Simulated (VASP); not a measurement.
# AgI: what each functional gives, and what it costs

Wanted: bands and gap of AgI from one functional after another. The levels: LDA, PBE, TB-mBJ, AM05, HSE06, HSEsol, PBE0, PBE + SOC, HSE06 + SOC and TB-mBJ + SOC. LASPH is on for some levels and off for others; the table marks which. The start is a cell from a database of measured crystal structures.

Method: LDA; plane waves and PAW (Ag, I), in the first sound run; inputs show where later runs differ, in VASP 6.6.1.

Most raw output is cut from this account.

The database entry behind the starting cell differs from later determinations by our own check (about 0.3 % short), so it need not match the best structure at ambient conditions.

### 1. Set-up

The structure is cubic, space group F-43m (No. 216). Conventional cell: a = 6.473 Å, b = 6.473 Å, c = 6.473 Å, α = 90.00°, β = 90.00°, γ = 90.00°. Ag has 4 I at 2.80 Å nearest. I has 4 Ag at 2.80 Å nearest. Farther neighbours and most contacts between anions are not listed.

As a file:

```
Ag I
1.0
     0.00000    3.23650    3.23650
     3.23650    0.00000    3.23650
     3.23650    3.23650    0.00000
Ag I
1 1
Cartesian
  0.0000 0.0000 0.0000
  1.6182 1.6182 1.6182
```

### 2. Bands with LDA, k 4×4×4

The mesh alone shows little of the dispersion and can miss band extrema, so KPOINTS_OPT adds a path through the symmetry points after the self-consistent cycle. LDA, the lowest rung, knows the local density alone.

Input file INCAR:

```
SYSTEM = AgI
PREC = Accurate
ENCUT = 400
EDIFF = 1E-06
NELM = 100
ISMEAR = 0
SIGMA = 0.02
LREAL = .FALSE.
ALGO = Normal
GGA = CA
NBANDS = 21
LORBIT = 11
LWAVE = .FALSE.
LCHARG = .FALSE.
KPAR = 4
```

Input file POSCAR:

```
AgI
1.0
    0.0000000000      3.2365000000      3.2365000000
    3.2365000000      0.0000000000      3.2365000000
    3.2365000000      3.2365000000      0.0000000000
Ag I
1 1
Direct
    0.0000000000      0.0000000000      0.0000000000
    0.2500000000      0.2500000000      0.2500000000
```

Input file KPOINTS:

```
Automatic mesh
0
Gamma
4 4 4
0 0 0
```

Input file KPOINTS_OPT:

```
Line mode
16
Line-mode
Reciprocal
  0.00000000   0.00000000   0.00000000 GAMMA
  0.50000000   0.00000000   0.50000000 X

  0.50000000   0.00000000   0.50000000 X
  0.50000000   0.25000000   0.75000000 W

  0.50000000   0.25000000   0.75000000 W
  0.37500000   0.37500000   0.75000000 K

  0.37500000   0.37500000   0.75000000 K
  0.00000000   0.00000000   0.00000000 GAMMA

  0.00000000   0.00000000   0.00000000 GAMMA
  0.50000000   0.50000000   0.50000000 L

  0.50000000   0.50000000   0.50000000 L
  0.62500000   0.25000000   0.62500000 U

  0.62500000   0.25000000   0.62500000 U
  0.50000000   0.25000000   0.75000000 W

  0.50000000   0.25000000   0.75000000 W
  0.50000000   0.50000000   0.50000000 L

  0.50000000   0.50000000   0.50000000 L
  0.37500000   0.37500000   0.75000000 K

  0.62500000   0.25000000   0.62500000 U
  0.50000000   0.00000000   0.50000000 X
```

PAW data sets: Ag and I (PBE family, release 64).

The run is started by

```console
$ mpirun -np 4 vasp_std
```

It took 35 s on 4 MPI ranks of Intel Xeon Platinum 8488C (Sapphire Rapids), shared host; peak memory 0.64 GiB.

Spin-orbit coupling is off here; with elements this heavy it splits and shifts levels by tenths of an eV or more. The PAW data sets were made with PBE, though LDA sets exist; this is a small mismatch.

This step gave:

```
SCF cycles                        : 12
electrons                         : 18
bands                             : 21
irreducible k-points              : 8
symmetry operations               : 24
free energy (TOTEN)               : -6.118 eV
Fermi energy                      : 3.115 eV
pressure                          : -1.891 GPa
metallic                          : no
least gap on mesh and path        : 1.070 eV
least direct gap on mesh and path : 1.070 eV
valence top at k                  : 0, 0, 0
conduction bottom at k            : 0, 0, 0
least direct gap at k             : 0, 0, 0
```

The electronic bands at the labelled points (eV, zero at the valence-band top; v1 is the highest filled band, c1 the lowest empty one):

```
          point     v4     v3     v2     v1    c1    c2    c3    c4
              Γ  -3.18   0.00   0.00   0.00  1.07  5.59  5.59  5.59
0.47 of the way  -3.14  -1.45  -0.86  -0.86  3.07  4.19  6.90  6.90
              X  -3.06  -2.71  -1.85  -1.85  3.36  3.68  8.28  9.50
0.47 of the way  -2.98  -2.86  -2.02  -1.77  3.87  4.04  7.67  7.97
              W  -2.95  -2.85  -2.25  -1.71  4.66  5.02  6.20  6.85
0.47 of the way  -3.02  -2.87  -2.16  -1.62  4.22  4.88  6.73  7.22
              K  -3.14  -2.89  -2.09  -1.48  3.74  4.84  7.46  7.92
0.47 of the way  -3.14  -2.07  -1.31  -0.47  3.23  5.39  5.83  6.32
              Γ  -3.18   0.00   0.00   0.00  1.07  5.59  5.59  5.59
0.53 of the way  -3.18  -1.93  -0.42  -0.42  2.44  5.60  6.08  6.08
              L  -3.15  -3.03  -0.75  -0.75  2.54  6.08  6.08  6.97
0.47 of the way  -3.15  -2.96  -1.42  -0.99  3.38  5.36  6.65  6.94
              U  -3.14  -2.89  -2.09  -1.48  3.74  4.84  7.46  7.92
0.47 of the way  -3.04  -2.88  -2.14  -1.59  4.12  4.87  6.86  7.30
              W  -2.95  -2.85  -2.25  -1.71  4.66  5.02  6.20  6.85
0.53 of the way  -3.14  -2.94  -1.55  -1.10  3.62  5.26  6.38  7.32
              L  -3.15  -3.03  -0.75  -0.75  2.54  6.08  6.08  6.97
0.47 of the way  -3.15  -2.96  -1.42  -0.99  3.38  5.36  6.65  6.94
              K  -3.14  -2.89  -2.09  -1.48  3.74  4.84  7.46  7.92
      jump to U  -3.14  -2.89  -2.09  -1.48  3.74  4.84  7.46  7.92
0.47 of the way  -3.01  -2.85  -1.98  -1.74  3.56  4.04  7.89  8.76
              X  -3.06  -2.71  -1.85  -1.85  3.36  3.68  8.28  9.50
```

Of the projections kept (Ag, I), the largest for each band there; the rest of the weight can lie on other orbitals:

```
point       v4       v3       v2       v1       c1       c2       c3       c4
    Γ  Ag 1.00   I 0.54   I 0.54   I 0.54  Ag 0.62  Ag 0.65  Ag 0.65  Ag 0.65
    X  Ag 0.98  Ag 0.90  Ag 0.55  Ag 0.55  Ag 0.67  Ag 0.67   I 0.78  Ag 0.51
    W  Ag 0.94  Ag 0.98  Ag 0.51  Ag 0.70  Ag 0.52   I 0.60  Ag 0.63   I 0.61
    K  Ag 1.00  Ag 0.97  Ag 0.72  Ag 0.54  Ag 0.66   I 0.54   I 0.74   I 0.56
    Γ  Ag 1.00   I 0.54   I 0.54   I 0.54  Ag 0.62  Ag 0.65  Ag 0.65  Ag 0.65
    L  Ag 1.00  Ag 0.98   I 0.51   I 0.51  Ag 0.68  Ag 0.59  Ag 0.59   I 0.76
```

The gap is 1.07 eV, direct at Γ.

### 3. Bands with PBE, k 4×4×4

This step: PBE; plane waves and PAW (Ag, I) (VASP 6.6.1).

PBE, the usual starting point, adds the gradient of the density.

INCAR, as its differences from that of step 2:

```diff
@@ -9,3 +9,3 @@
 ALGO = Normal
-GGA = CA
+GGA = PE
 NBANDS = 21
```

POSCAR is that of step 2.

KPOINTS is that of step 2.

KPOINTS_OPT is that of step 2.

The run is started by

```console
$ mpirun -np 4 vasp_std
```

It took 34 s on 4 MPI ranks; peak memory 0.68 GiB.

At this level the cell is under a pressure of 2.2 GPa, so at these settings it is away from equilibrium.

Numbers from this step:

```yaml
free_energy_toten: -4.740 eV
fermi_energy: 3.422 eV
pressure: 2.219 GPa
least_gap_on_mesh_and_path: 1.337 eV
least_direct_gap_on_mesh_and_path: 1.337 eV
```

Electronic bands along the path, in eV, zero at the valence-band top; v1 is the highest filled band, c1 the lowest empty one:

```
          point     v4     v3     v2     v1    c1    c2    c3    c4
              Γ  -3.13   0.00   0.00   0.00  1.34  5.73  5.73  5.73
0.47 of the way  -3.09  -1.40  -0.84  -0.84  3.27  4.38  7.03  7.03
              X  -3.00  -2.65  -1.82  -1.82  3.58  3.83  8.54  9.67
0.47 of the way  -2.93  -2.80  -1.97  -1.74  4.08  4.19  7.89  8.14
              W  -2.90  -2.80  -2.19  -1.67  4.78  5.21  6.39  7.05
0.47 of the way  -2.96  -2.82  -2.10  -1.58  4.38  5.04  6.91  7.43
              K  -3.09  -2.84  -2.04  -1.45  3.92  5.00  7.68  8.04
0.47 of the way  -3.09  -2.02  -1.27  -0.46  3.42  5.59  6.01  6.44
              Γ  -3.13   0.00   0.00   0.00  1.34  5.73  5.73  5.73
0.53 of the way  -3.13  -1.87  -0.41  -0.41  2.65  5.80  6.21  6.21
              L  -3.09  -2.97  -0.74  -0.74  2.75  6.21  6.21  7.24
0.47 of the way  -3.10  -2.91  -1.38  -0.97  3.56  5.54  6.77  7.16
              U  -3.09  -2.84  -2.04  -1.45  3.92  5.00  7.68  8.04
0.47 of the way  -2.98  -2.82  -2.09  -1.56  4.28  5.03  7.04  7.50
              W  -2.90  -2.80  -2.19  -1.67  4.78  5.21  6.39  7.05
0.53 of the way  -3.08  -2.89  -1.51  -1.07  3.79  5.45  6.55  7.50
              L  -3.09  -2.97  -0.74  -0.74  2.75  6.21  6.21  7.24
0.47 of the way  -3.10  -2.91  -1.38  -0.97  3.56  5.54  6.77  7.16
              K  -3.09  -2.84  -2.04  -1.45  3.92  5.00  7.68  8.04
      jump to U  -3.09  -2.84  -2.04  -1.45  3.92  5.00  7.68  8.04
0.47 of the way  -2.95  -2.79  -1.94  -1.70  3.76  4.20  8.12  8.89
              X  -3.00  -2.65  -1.82  -1.82  3.58  3.83  8.54  9.67
```

Of the projections kept (Ag, I), the largest for each band there; the rest of the weight can lie on other orbitals:

```
point       v4       v3       v2       v1       c1       c2       c3       c4
    Γ  Ag 1.00   I 0.53   I 0.53   I 0.53  Ag 0.63  Ag 0.64  Ag 0.64  Ag 0.64
    X  Ag 0.98  Ag 0.89  Ag 0.55  Ag 0.55  Ag 0.66  Ag 0.68   I 0.77  Ag 0.52
    W  Ag 0.94  Ag 0.98  Ag 0.51  Ag 0.70  Ag 0.54   I 0.60  Ag 0.62   I 0.61
    K  Ag 1.00  Ag 0.97  Ag 0.71  Ag 0.54  Ag 0.66   I 0.53   I 0.73   I 0.57
    Γ  Ag 1.00   I 0.53   I 0.53   I 0.53  Ag 0.63  Ag 0.64  Ag 0.64  Ag 0.64
    L  Ag 1.00  Ag 0.99   I 0.51   I 0.51  Ag 0.68  Ag 0.58  Ag 0.58   I 0.75
```

The gap is 1.34 eV, direct at Γ. Against LDA that is +0.27 eV; the cost is about the same.

### 4. Bands with TB-mBJ, k 4×4×4

This step: TB-mBJ; plane waves and PAW (Ag, I) (VASP 6.6.1).

TB-mBJ is a local potential fitted to gaps: it costs far less than a hybrid but gives no energy.

INCAR, as its differences from that of step 3:

```diff
@@ -4,3 +4,3 @@
 EDIFF = 1E-06
-NELM = 100
+NELM = 150
 ISMEAR = 0
@@ -9,3 +9,4 @@
 ALGO = Normal
-GGA = PE
+METAGGA = MBJ
+LASPH = .TRUE.
 NBANDS = 21
```

POSCAR is that of step 3.

KPOINTS is that of step 3.

KPOINTS_OPT is that of step 3.

The run is started by

```console
$ mpirun -np 4 vasp_std
```

The job ended after 87 s (4 MPI ranks; peak memory 0.71 GiB).

This functional is a potential without an energy, so its energies, forces and stress mean nothing and are not read. The PAW data sets were made with PBE, which is usual practice but a small mismatch for other functionals.

The electronic bands at the labelled points (eV, zero at the valence-band top; v1 is the highest filled band, c1 the lowest empty one):

```
          point     v4     v3     v2     v1    c1    c2    c3     c4
              Γ  -2.74   0.00   0.00   0.00  2.72  6.53  6.53   6.53
0.47 of the way  -2.70  -1.09  -0.73  -0.73  4.33  5.32  7.79   7.79
              X  -2.61  -2.25  -1.62  -1.62  4.59  4.68  9.57  10.67
0.47 of the way  -2.56  -2.41  -1.73  -1.51  5.01  5.04  8.74   8.95
              W  -2.51  -2.45  -1.90  -1.43  5.57  6.00  7.37   7.82
0.47 of the way  -2.58  -2.46  -1.81  -1.37  5.24  5.87  7.77   8.23
              K  -2.70  -2.48  -1.74  -1.28  4.85  5.82  8.48   8.68
0.47 of the way  -2.71  -1.70  -1.08  -0.40  4.48  6.48  6.84   7.20
              Γ  -2.74   0.00   0.00   0.00  2.72  6.53  6.53   6.53
0.53 of the way  -2.74  -1.56  -0.36  -0.36  3.81  6.72  6.97   6.97
              L  -2.71  -2.61  -0.65  -0.65  3.86  6.91  6.91   8.38
0.47 of the way  -2.72  -2.54  -1.16  -0.85  4.55  6.35  7.44   8.10
              U  -2.70  -2.48  -1.74  -1.28  4.85  5.82  8.48   8.68
0.47 of the way  -2.59  -2.47  -1.80  -1.35  5.16  5.85  7.88   8.31
              W  -2.51  -2.45  -1.90  -1.43  5.57  6.00  7.37   7.82
0.53 of the way  -2.70  -2.52  -1.27  -0.94  4.75  6.27  7.33   8.29
              L  -2.71  -2.61  -0.65  -0.65  3.86  6.91  6.91   8.38
0.47 of the way  -2.72  -2.54  -1.16  -0.85  4.55  6.35  7.44   8.10
              K  -2.70  -2.48  -1.74  -1.28  4.85  5.82  8.48   8.68
      jump to U  -2.70  -2.48  -1.74  -1.28  4.85  5.82  8.48   8.68
0.47 of the way  -2.57  -2.41  -1.68  -1.51  4.70  5.07  9.03   9.55
              X  -2.61  -2.25  -1.62  -1.62  4.59  4.68  9.57  10.67
```

Of the projections kept (Ag, I), the largest for each band there; the rest of the weight can lie on other orbitals:

```
point       v4       v3       v2       v1       c1       c2       c3       c4
    Γ  Ag 1.00  Ag 0.50  Ag 0.50  Ag 0.50  Ag 0.58  Ag 0.57  Ag 0.58  Ag 0.58
    X  Ag 0.98  Ag 0.88  Ag 0.60  Ag 0.60  Ag 0.59  Ag 0.63   I 0.76   I 0.51
    W  Ag 0.94  Ag 0.98  Ag 0.58  Ag 0.72  Ag 0.51   I 0.62  Ag 0.53   I 0.65
    K  Ag 0.93  Ag 0.97  Ag 0.73  Ag 0.58  Ag 0.61   I 0.56   I 0.74   I 0.65
    Γ  Ag 1.00  Ag 0.50  Ag 0.50  Ag 0.50  Ag 0.58  Ag 0.57  Ag 0.58  Ag 0.58
    L  Ag 1.00  Ag 0.99  Ag 0.53  Ag 0.53  Ag 0.63  Ag 0.52  Ag 0.52   I 0.74
```

The gap is 2.72 eV, direct at Γ. Against LDA that is +1.65 eV; this run took 2.5 times the core time.

### 5. Bands with AM05, k 4×4×4

This step: AM05; plane waves and PAW (Ag, I) (VASP 6.6.1).

AM05 is built from the electron gas and the surface model, and does well on lattice constants.

INCAR, as its differences from that of step 4:

```diff
@@ -4,3 +4,3 @@
 EDIFF = 1E-06
-NELM = 150
+NELM = 100
 ISMEAR = 0
@@ -9,4 +9,3 @@
 ALGO = Normal
-METAGGA = MBJ
-LASPH = .TRUE.
+GGA = AM
 NBANDS = 21
```

POSCAR is that of step 4.

KPOINTS is that of step 4.

KPOINTS_OPT is that of step 4.

The run is started by

```console
$ mpirun -np 4 vasp_std
```

Run time: 35 s. Hardware: 4 MPI ranks; peak memory 0.68 GiB; 2.3 min of CPU time.

Electronic bands along the path, in eV, zero at the valence-band top; v1 is the highest filled band, c1 the lowest empty one:

```
          point     v4     v3     v2     v1    c1    c2    c3    c4
              Γ  -3.14   0.00   0.00   0.00  1.32  5.70  5.70  5.70
0.47 of the way  -3.10  -1.41  -0.84  -0.84  3.26  4.38  7.02  7.02
              X  -3.01  -2.66  -1.82  -1.82  3.62  3.82  8.58  9.66
0.47 of the way  -2.93  -2.82  -1.97  -1.74  4.12  4.17  7.93  8.14
              W  -2.91  -2.81  -2.18  -1.67  4.74  5.25  6.38  7.11
0.47 of the way  -2.98  -2.83  -2.10  -1.58  4.36  5.06  6.92  7.47
              K  -3.10  -2.85  -2.04  -1.45  3.92  5.01  7.73  8.03
0.47 of the way  -3.10  -2.03  -1.27  -0.46  3.39  5.61  6.04  6.42
              Γ  -3.14   0.00   0.00   0.00  1.32  5.70  5.70  5.70
0.53 of the way  -3.14  -1.88  -0.41  -0.41  2.63  5.82  6.19  6.19
              L  -3.10  -2.98  -0.74  -0.74  2.73  6.21  6.21  7.29
0.47 of the way  -3.11  -2.92  -1.39  -0.98  3.53  5.56  6.77  7.19
              U  -3.10  -2.85  -2.04  -1.45  3.92  5.01  7.73  8.03
0.47 of the way  -2.99  -2.83  -2.09  -1.56  4.27  5.05  7.05  7.54
              W  -2.91  -2.81  -2.18  -1.67  4.74  5.25  6.38  7.11
0.53 of the way  -3.09  -2.90  -1.51  -1.08  3.76  5.48  6.55  7.52
              L  -3.10  -2.98  -0.74  -0.74  2.73  6.21  6.21  7.29
0.47 of the way  -3.11  -2.92  -1.39  -0.98  3.53  5.56  6.77  7.19
              K  -3.10  -2.85  -2.04  -1.45  3.92  5.01  7.73  8.03
      jump to U  -3.10  -2.85  -2.04  -1.45  3.92  5.01  7.73  8.03
0.47 of the way  -2.96  -2.81  -1.94  -1.71  3.78  4.20  8.16  8.89
              X  -3.01  -2.66  -1.82  -1.82  3.62  3.82  8.58  9.66
```

Of the projections kept (Ag, I), the largest for each band there; the rest of the weight can lie on other orbitals:

```
point       v4       v3       v2       v1       c1       c2       c3       c4
    Γ  Ag 1.00   I 0.53   I 0.53   I 0.53  Ag 0.64  Ag 0.65  Ag 0.64  Ag 0.64
    X  Ag 0.98  Ag 0.89  Ag 0.55  Ag 0.55  Ag 0.66  Ag 0.67   I 0.77  Ag 0.52
    W  Ag 0.94  Ag 0.98  Ag 0.52  Ag 0.70  Ag 0.53   I 0.60  Ag 0.62   I 0.60
    K  Ag 1.00  Ag 0.97  Ag 0.71  Ag 0.54  Ag 0.65   I 0.53   I 0.73   I 0.56
    Γ  Ag 1.00   I 0.53   I 0.53   I 0.53  Ag 0.64  Ag 0.64  Ag 0.64  Ag 0.64
    L  Ag 1.00  Ag 0.99   I 0.51   I 0.51  Ag 0.68  Ag 0.58  Ag 0.58   I 0.75
```

The gap is 1.32 eV, direct at Γ. Against LDA that is +0.25 eV; the cost is about the same.

### 6. Starting orbitals for the hybrid with PBE, k 4×4×4

This step: PBE; plane waves and PAW (Ag, I) (VASP 6.6.1).

A hybrid converges badly from random orbitals, so a cheap semilocal run writes a WAVECAR on the same mesh first.

Input file INCAR:

```
SYSTEM = AgI
PREC = Accurate
ENCUT = 400
EDIFF = 1E-05
NELM = 100
ISMEAR = 0
SIGMA = 0.02
LREAL = .FALSE.
ALGO = Normal
GGA = PE
NBANDS = 15
LORBIT = 11
LWAVE = .TRUE.
LCHARG = .FALSE.
KPAR = 4
```

POSCAR is that of step 5.

KPOINTS is that of step 5.

The run is started by

```console
$ mpirun -np 4 vasp_std
```

Wall time 4.8 s (4 MPI ranks); peak memory 0.63 GiB; 16 s of CPU time.

The gap is read on the k-mesh alone, so it is an upper bound where the band edges lie off the mesh.

A gap read on the k-mesh alone can miss the band edges.

This step gave:

```
bands                          : 15
free energy (TOTEN)            : -4.740 eV
Fermi energy                   : 3.398 eV
pressure                       : 2.218 GPa
gap on the k-mesh              : 1.338 eV
least direct gap on the k-mesh : 1.338 eV
```

### 7. Bands with HSE06, k 4×4×4

This step: HSE06; plane waves and PAW (Ag, I) (VASP 6.6.1).

HSE06 mixes in a quarter of exact exchange at short range, at far higher cost; in semiconductors this cures much of the gap error, while metals seldom gain.

Input file INCAR:

```
SYSTEM = AgI
PREC = Accurate
ENCUT = 400
EDIFF = 1E-06
NELM = 100
ISMEAR = 0
SIGMA = 0.02
LREAL = .FALSE.
ALGO = Normal
LHFCALC = .TRUE.
AEXX = 0.25
GGA = PE
HFSCREEN = 0.2
LASPH = .TRUE.
NBANDS = 15
PRECFOCK = Fast
LORBIT = 11
LWAVE = .FALSE.
LCHARG = .FALSE.
KPAR = 4
```

POSCAR is that of step 6.

KPOINTS is that of step 6.

KPOINTS_OPT, as its differences from that of step 5:

```diff
@@ -1,3 +1,3 @@
 Line mode
-16
+6
 Line-mode
```

The run starts from files that an earlier step left in the folder.

The run is started by

```console
$ mpirun -np 4 vasp_std
```

Elapsed: 8.2 min, on 4 MPI ranks; peak memory 1.1 GiB.

The k-mesh is coarse for exact exchange; levels may shift by about 0.1 eV on a finer one.

The electronic bands at the labelled points (eV, zero at the valence-band top; v1 is the highest filled band, c1 the lowest empty one):

```
          point     v4     v3     v2     v1    c1    c2    c3     c4
              Γ  -3.78   0.00   0.00   0.00  2.49  6.92  6.92   6.92
0.40 of the way  -3.76  -1.24  -0.71  -0.71  4.12  5.74  7.97   7.97
              X  -3.64  -3.01  -1.96  -1.96  4.57  5.01  9.86  11.16
0.40 of the way  -3.58  -3.14  -2.07  -1.93  4.96  5.32  9.30   9.76
              W  -3.45  -3.35  -2.30  -1.88  6.15  6.24  7.64   8.14
0.40 of the way  -3.49  -3.37  -2.27  -1.78  5.67  6.23  8.02   8.50
              K  -3.57  -3.43  -2.26  -1.56  5.04  6.21  8.85   9.35
0.60 of the way  -3.77  -1.64  -0.86  -0.27  4.07  6.49  7.41   7.41
              Γ  -3.78   0.00   0.00   0.00  2.49  6.92  6.92   6.92
0.60 of the way  -3.78  -2.38  -0.52  -0.52  3.90  7.21  7.45   7.45
              L  -3.76  -3.63  -0.79  -0.79  3.94  7.39  7.39   8.43
0.40 of the way  -3.75  -3.57  -1.34  -0.98  4.61  6.75  7.84   8.44
              U  -3.57  -3.43  -2.26  -1.56  5.04  6.21  8.85   9.35
0.40 of the way  -3.52  -3.40  -2.26  -1.68  5.35  6.22  8.40   8.77
              W  -3.45  -3.35  -2.30  -1.88  6.15  6.24  7.64   8.14
0.40 of the way  -3.66  -3.44  -1.93  -1.37  5.46  6.37  7.62   9.06
              L  -3.76  -3.63  -0.79  -0.79  3.94  7.39  7.39   8.43
0.40 of the way  -3.75  -3.57  -1.34  -0.98  4.61  6.75  7.84   8.44
              K  -3.57  -3.43  -2.26  -1.56  5.04  6.21  8.85   9.35
      jump to U  -3.57  -3.43  -2.26  -1.56  5.04  6.21  8.85   9.35
0.40 of the way  -3.58  -3.20  -2.15  -1.81  4.84  5.48  9.31  10.13
              X  -3.64  -3.01  -1.96  -1.96  4.57  5.01  9.86  11.16
```

Of the projections kept (Ag, I), the largest for each band there; the rest of the weight can lie on other orbitals:

```
point       v4       v3       v2       v1       c1       c2       c3       c4
    Γ  Ag 1.00   I 0.59   I 0.59   I 0.59  Ag 0.63  Ag 0.63  Ag 0.63  Ag 0.63
    X  Ag 0.98  Ag 0.81   I 0.58   I 0.58  Ag 0.64  Ag 0.70   I 0.73  Ag 0.51
    W  Ag 0.98  Ag 0.80   I 0.63  Ag 0.60  Ag 0.57   I 0.61  Ag 0.60   I 0.63
    K  Ag 0.87  Ag 0.85  Ag 0.59   I 0.56  Ag 0.67  Ag 0.50   I 0.72   I 0.59
    Γ  Ag 1.00   I 0.59   I 0.59   I 0.59  Ag 0.63  Ag 0.63  Ag 0.63  Ag 0.63
    L  Ag 1.00  Ag 0.98   I 0.58   I 0.58  Ag 0.69  Ag 0.57  Ag 0.57   I 0.76
```

The gap is 2.49 eV, direct at Γ. Against LDA that is +1.42 eV; this run took 14 times the core time, on fewer points of the path.

(Continued in part 2 of 2.)

[Lines on the potential files, build, host, timing and source positions are cut from VASP's logs without a mark.]

[Logs are printed without paths, hosts, clocks, repeated set-up lines and the standing remarks that a program may print on its own settings, such as how far it seeks lower states.]

[Hosts, paths, dates, database ids (printed as entryN), source tags and the programs' standing remarks are cut or masked in the printed files.]

[A measured line is paired with the nearest computed mode of its activity, which favours agreement.]

[In band tables of VASP the shares of atoms and orbitals are scaled to a sum of 1 inside the atoms' spheres.]
